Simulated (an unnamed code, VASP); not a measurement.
# SnS2: VASP beside the unnamed code, part 2 of 2

Wanted: the spread between two codes on one cell, functional and k mesh. The two relaxations start from unlike cells of this crystal (the structure described is the unnamed code's start), so only their ends are compared.

VASP 6.6.1 and the unnamed code.

So far: The starting structure; VASP: relaxation of cell and atoms, BLYP with D3(BJ).

## (3) the unnamed code: relaxation of cell and atoms, BLYP with D3(BJ)

Level of this step: the unnamed code beside VASP: Kohn-Sham DFT, plane waves, BLYP with D3(BJ) (unnamed code).

The unnamed code runs on its default PAW (the set named soft_2) files.

Its own start cell and the same functional (in two slightly different forms), mesh and smearing now go to the unnamed code, which takes its cutoff from its data sets.

Input file input.yaml:

```yaml
crystal:
  lattice:
    - [3.6758468805, 0.0, 0.0]
    - [-1.8379234402, 3.1833767789, 0.0]
    - [0.0, 0.0, 12.33894862]
  atoms:
    - { symbol: Sn, position: [0.33333333, 0.66666667, 0.62501007] }
    - { symbol: Sn, position: [0.66666667, 0.33333333, 0.12501007] }
    - { symbol: S, position: [0.66666667, 0.33333333, 0.74340412] }
    - { symbol: S, position: [0.33333333, 0.66666667, 0.24340412] }
    - { symbol: S, position: [0.0, 0.0, 0.00658781] }
    - { symbol: S, position: [0.0, 0.0, 0.50658781] }
kpoints:
  mp_grid: { grid: [9, 9, 2] }
hamiltonian:
  xc: blyp
  dispersion: d3bj
scf:
  occupations: { method: gaussian, width: 0.02 }
output:
  forces: true
  stress: true
  eigenvalues: true
relax:
  adjacent_minimum: "off"
  f_tol: 0.005
  max_steps: 60
  cell: { stress_tol: 0.03 }
```

Run with:

```
$ dft run input.yaml --threads 8 --pin off --max-ram 16384MiB --backend cpu --events-out ev --progress --plain --runs-dir out
```

Numbers of over 12 decimals in the logs are rounded to 6 here.

The program printed:

```text
Engine: dft, x86_64-unknown-linux-gnu
Pseudopotentials: kind: paw
Pseudopotential: Sn, paw, valence charge 14, recommended cutoff 420 eV (normal), Sn.paw
Pseudopotential: S, paw, valence charge 6, recommended cutoff 420 eV (normal), S.paw
Functional definition: BLYP
  parameter beta = 0.0042
  parameter a = 0.04918
  parameter b = 0.132
  parameter c = 0.2533
  parameter d = 0.349
  exchange = b88_x(beta = beta)
  correlation = lyp_c(a = a, b = b, c = c, d = d)
Crystal: 6 atoms, lattice volume = 144.386 Å³
Basis set: ecut = 420 eV, 2837 PW (Γ), exchange–correlation on 50×50×180 points (8 copies of the dense FFT grid, shifted against one another)
Bands: 32, of which v1, the nominal top of the filled ones, is band 26 counted from 1 (25 counted from 0)
Symmetry: 12 space group operations
Space group: P63mc (ITA 186), of the structure as read, at distance tolerance 5.2e-5 Å
k-points: 24 of 162
Non-local potential: Sn, projectors of the file, l = 0: 2, l = 1: 2, l = 2: 2, l = 3: 2
Non-local potential: S, projectors of the file, l = 0: 2, l = 1: 2, l = 2: 2
PAW form: soft (Blöchl's): semilocal exchange-correlation on the pseudo side does not see the compensation charge
PAW frozen core: Sn, regenerated for the run's functional, and the local potential with it (the file was generated under x = pbe(κ = 0.804, μ = 0.219515), c = pbe(β = 0.066725))
PAW frozen core: S, regenerated for the run's functional, and the local potential with it (the file was generated under x = pbe(κ = 0.804, μ = 0.219515), c = pbe(β = 0.066725))
PAW one-centre angular grid: Sn, 590 points (default); XC on 64 Gauss nodes
PAW one-centre angular grid: S, 110 points (default); XC on 64 Gauss nodes
Initial density: superposition of atomic densities (neutral atoms: chi_scale 0, normalization atom), corrected by the library's trained network
Initial wavefunctions: pseudopotential atomic-orbital guess
Functional: x = b88, c = lyp
SCF iter   1: F=—  HF=-15713.384052 eV  |F-HF|=—  |Δ(HF+E_count)|=         —  Δρ=6.82e-3  dr2=9.01e-2  ethr=1.77e-3  ⟨swp⟩=7.4  Hψ=3628  notcnv=0
preconditioner: auto → Resta (q_TF=auto, 2.301 Å⁻¹)  ε∞=3.1  [insulator: Δε(μ)=1.524 eV  Ē_g=15.545 eV  σ=0.020 eV  W_gap=1.00  n_scr=38 (ndim 8)  ℏωp=22.3 eV  f_vac=0.051  D(μ)=0.00/eV (n_scr^D=0)  ε∞_Penn≈3.1]
SCF iter   2: F=—  HF=-15713.354586 eV  |F-HF|=—  |Δ(HF+E_count)|=   2.95e-2  Δρ=2.63e-3  dr2=8.66e-3  ethr=1.73e-4  ⟨swp⟩=2.2  Hψ=1271  notcnv=0  defer=46
SCF iter   3: F=—  HF=-15713.352391 eV  |F-HF|=—  |Δ(HF+E_count)|=   2.19e-3  Δρ=8.28e-4  dr2=9.98e-4  ethr=1.66e-5  ⟨swp⟩=2.1  Hψ=1080  notcnv=0  defer=46
SCF iter   4: F=—  HF=-15713.352254 eV  |F-HF|=—  |Δ(HF+E_count)|=   1.37e-4  Δρ=1.39e-4  dr2=3.11e-5  ethr=1.92e-6  ⟨swp⟩=2.9  Hψ=1115  notcnv=0  defer=46
SCF iter   5: F=—  HF=-15713.352234 eV  |F-HF|=—  |Δ(HF+E_count)|=   1.98e-5  Δρ=3.70e-5  dr2=2.18e-6  ethr=5.98e-8  ⟨swp⟩=2.5  Hψ=1378  notcnv=0  defer=46
SCF iter   6: F=—  HF=-15713.352236 eV  |F-HF|=—  |Δ(HF+E_count)|=   1.19e-6  Δρ=1.16e-5  dr2=3.68e-7  ethr=4.19e-9  ⟨swp⟩=2.0  Hψ=1250  notcnv=0  defer=46
SCF iter   7: F=-15713.352236 eV  HF=-15713.352236 eV  |F-HF|=2.77e-8  |Δ(HF+E_count)|=   4.15e-9  Δρ=4.18e-6  dr2=4.84e-8  ethr=1.92e-10  ⟨swp⟩=10.2  Hψ=3309  notcnv=0
SCF 1 converged in 7 iterations: F = -15713.352236 eV  dr2 = 4.84e-8
  greatest PAW one-centre occupation: 0.994 electrons in one spin orbital (limit 2), on the Sn atom at site 1 (counted from 0), in its partial waves of l = 2
relax step   1: F+E_penalty+E_count = -15713.35223558 eV  Δ(F+E_penalty+E_count) = +0.000e0 eV  max|allowed force component| = 5.388e-1 eV/Å  Δτ_max = 0.0000 Å  P = +1.416 GPa  Ω = 144.386 Å³  (7 SCF iters, dr2 threshold 1.00e-7 eV, accepted)
[...]
relax step   4: F+E_penalty+E_count = -15713.53386544 eV  Δ(F+E_penalty+E_count) = -1.181e-2 eV  max|allowed force component| = 2.986e-2 eV/Å  Δτ_max = 0.0150 Å  P = +0.161 GPa  Ω = 133.389 Å³  energy of the carried Pulay correction = +2.750e-3 eV  (5 SCF iters, dr2 threshold 6.00e-7 eV, accepted)
[...]
relax step   5: F+E_penalty+E_count = -15713.53417285 eV  Δ(F+E_penalty+E_count) = -3.074e-4 eV  max|allowed force component| = 1.134e-2 eV/Å  Δτ_max = 0.0089 Å  P = +0.009 GPa  Ω = 134.166 Å³  energy of the carried Pulay correction = +2.549e-3 eV  (5 SCF iters, dr2 threshold 7.48e-8 eV, accepted)
[...]
relax step   6: F+E_penalty+E_count = -15713.53422411 eV  Δ(F+E_penalty+E_count) = -5.126e-5 eV  max|allowed force component| = 4.924e-4 eV/Å  Δτ_max = 0.0019 Å  P = +0.001 GPa  Ω = 134.077 Å³  energy of the carried Pulay correction = +2.572e-3 eV  (4 SCF iters, dr2 threshold 8.03e-9 eV, accepted)
[...]
relax step   7: F+E_penalty+E_count = -15713.53279741 eV  Δ(F+E_penalty+E_count) = +1.427e-3 eV  max|allowed force component| = 1.125e-3 eV/Å  Δτ_max = 0.0000 Å  P = -0.007 GPa  Ω = 134.077 Å³  stress off target by 2.09e-2 GPa  SCF on the basis re-selected at this cell (its energy is not comparable with the rows above)  (6 SCF iters)
basis re-selected at this cell: Δ(F+E_penalty+E_count) = +1.427e-3 eV, ΔP = -0.008 GPa vs the last step (what re-selecting the basis moved, of the pressure what is left beyond the Pulay correction that the steps carried, after the strain that the cell walked since its last selection, with what the two solves' SCF thresholds leave and, on support functions, any second-order correction that the steps lacked; it is no measure of the basis error at this ecutwfc). The dense FFT grid was sized anew with the basis: this SCF ran on 25×25×80 points, the steps before it on 25×25×90, so part of this shift can come from that change (see relax.cell in the input reference). [rest of the remark cut]
SCF converged after 6 iterations
Free energy (F): -15713.532797 eV
Harris-Foulkes:  -15713.532797 eV  (|F-HF|=3.64e-12)
Internal energy: -15713.532797 eV  (E = F + TS)
E sigma→0 (E₀):  -15713.532797 eV
Fermi energy:    7.792325 eV
--- Per-component energies (eV) ---
  E_band       = -205.840935
  E_kinetic    = 806.439570
  E_local      = -2928.381052  (includes V_loc(G=0)·N_el)
  E_nonlocal   = 55.656591
  E_hartree    = 1565.337838
  E_xc         = -1141.908284
  E_vxc        = -527.139045  (∫ρ·V_xc dr)
  E_paw        = -10744.275688  (= ΣΔE_a)
  E_vpaw       = -743.092651  (= ΣTr[D̂ρ^β])
  E_aug_tail   = 0.000005  (compensation charges beyond the density's cutoff)
  E_ewald      = -3321.815928
  E_disp       = -4.404411  (pairwise vdW)
  E_core_change = -0.181439  (= ΣΔE_core)
  E_smearing   = -0.000000  (= −TS)
  E_closure    = 0.000000  (closes the sum)
  Σ components = -15713.532797   (vs F -15713.532797, Δ=0.00e0)
--- Forces (eV/Å), atoms counted from 1 ---
  atom   1  Sn    -0.00000000     0.00000000     0.00032464
  atom   2  Sn     0.00000000    -0.00000000     0.00032464
  atom   3  S     -0.00000000     0.00000000     0.00080009
  atom   4  S      0.00000000    -0.00000000     0.00080009
  atom   5  S     -0.00000000     0.00000000    -0.00112518
  atom   6  S      0.00000000    -0.00000000    -0.00112518
  max |Σ_I F_I| component: 8.87e-7 eV/Å
--- Stress (GPa, compression-positive) ---
        0.000046       0.000000      -0.000000
       -0.000000       0.000046      -0.000000
       -0.000000      -0.000000      -0.020940
  P = ⅓ Tr σ = -0.0069 GPa (-0.069 kbar)
--- Band table (eV; the first three rows and the last of 24) ---
  k-point 0: bands = [... 22 lower, 6.6207, 6.8754, 6.8754, 7.3891, 8.5824, 10.0363, 10.6825, 10.8660, ... 2 higher]
  k-point 1: bands = [... 22 lower, 6.7806, 6.7806, 6.7806, 6.7806, 9.4972, 9.4972, 10.7652, 10.7652, ... 2 higher]
  k-point 2: bands = [... 22 lower, 6.3888, 6.6687, 6.9870, 7.4005, 9.2959, 9.8568, 11.2609, 11.3973, ... 2 higher]
  k-point 23: bands = [... 22 lower, 6.3283, 6.3283, 6.3325, 6.3325, 9.3524, 9.3524, 13.0741, 13.0741, ... 2 higher]
--- Relaxed structure (6 steps of the walk, 6 accepted, 1 SCFs on fresh bases) ---
  F+E_penalty+E_count = -15713.53279741 eV   max|allowed force component| = 1.125e-3 eV/Å   (the final SCF, on the basis selected at the relaxed cell)
  cell:  # Å, volume = 134.0767 Å³
    - [3.709408, -2.913110626418651e-11, 0]
    - [-1.854704, 3.212441, 0]
    - [0, 0, 11.251582]
  atoms:
    - { symbol: Sn, position: [0.333333, 0.666667, 0.625253] }
    - { symbol: Sn, position: [0.666667, 0.333333, 0.125253] }
    - { symbol: S, position: [0.666667, 0.333333, 0.756623] }
    - { symbol: S, position: [0.333333, 0.666667, 0.256623] }
    - { symbol: S, position: [0, 0, -0.00687414] }
    - { symbol: S, position: [0, 0, 0.493126] }
```

Run time: 5.7 s. Hardware: 8 threads of Intel Xeon Platinum 8488C (Sapphire Rapids), shared host; peak memory 0.67 GiB.

In the SCF lines HF is the Harris–Foulkes energy and dr2 the Hartree energy of the density residual, in eV; the loop may stop once dr2 is under the threshold and the program's other checks hold. Hψ counts applications of the Hamiltonian.

## (4) Differences

Known differences besides the potentials themselves: the cutoff is 420 eV in the unnamed code and 500 eV in VASP; the unnamed code makes its cores anew for this functional, VASP keeps those of its PBE data sets; VASP's log shows a relativistic correction to its local exchange, the unnamed code's none; the unnamed code adds a Pulay correction to the stress that steers its cell, VASP none. Total energies have different zeros and are not compared.

Compared:

| quantity | unnamed code | VASP | difference |
| --- | --- | --- | --- |
| volume (Å³) | 134.08 | 133.82 | +0.19 % |
| edge a after relaxation, in the typed setting (Å) | 3.709 | 3.707 | +0.05 % |
| edge c after relaxation, in the typed setting (Å) | 11.252 | 11.242 | +0.08 % |

## (5) Summary of results

| Property | Result |
| --- | --- |
| difference in volume (relaxation of cell and atoms, BLYP with D3(BJ)) | 0.19 % |

The difference in volume is 0.19 % (relaxation of cell and atoms, BLYP with D3(BJ)), within the 1.2 % picked in this series as the mark of a large difference, as far as the stopping tolerances let one tell. 2 further pairs of this series are not shown here. How closely two codes agree says nothing of how well the functional describes the real material.

[Lines on the potential files, build, host, timing and source positions are cut from VASP's logs without a mark.]

[Logs are printed without paths, hosts, clocks, repeated set-up lines and the standing remarks that a program may print on its own settings, such as how far it seeks lower states.]

[Hosts, paths, dates, database ids (printed as entryN), source tags and the programs' standing remarks are cut or masked in the printed files.]

[VASP runs that did not converge can be left out without a line of their own.]
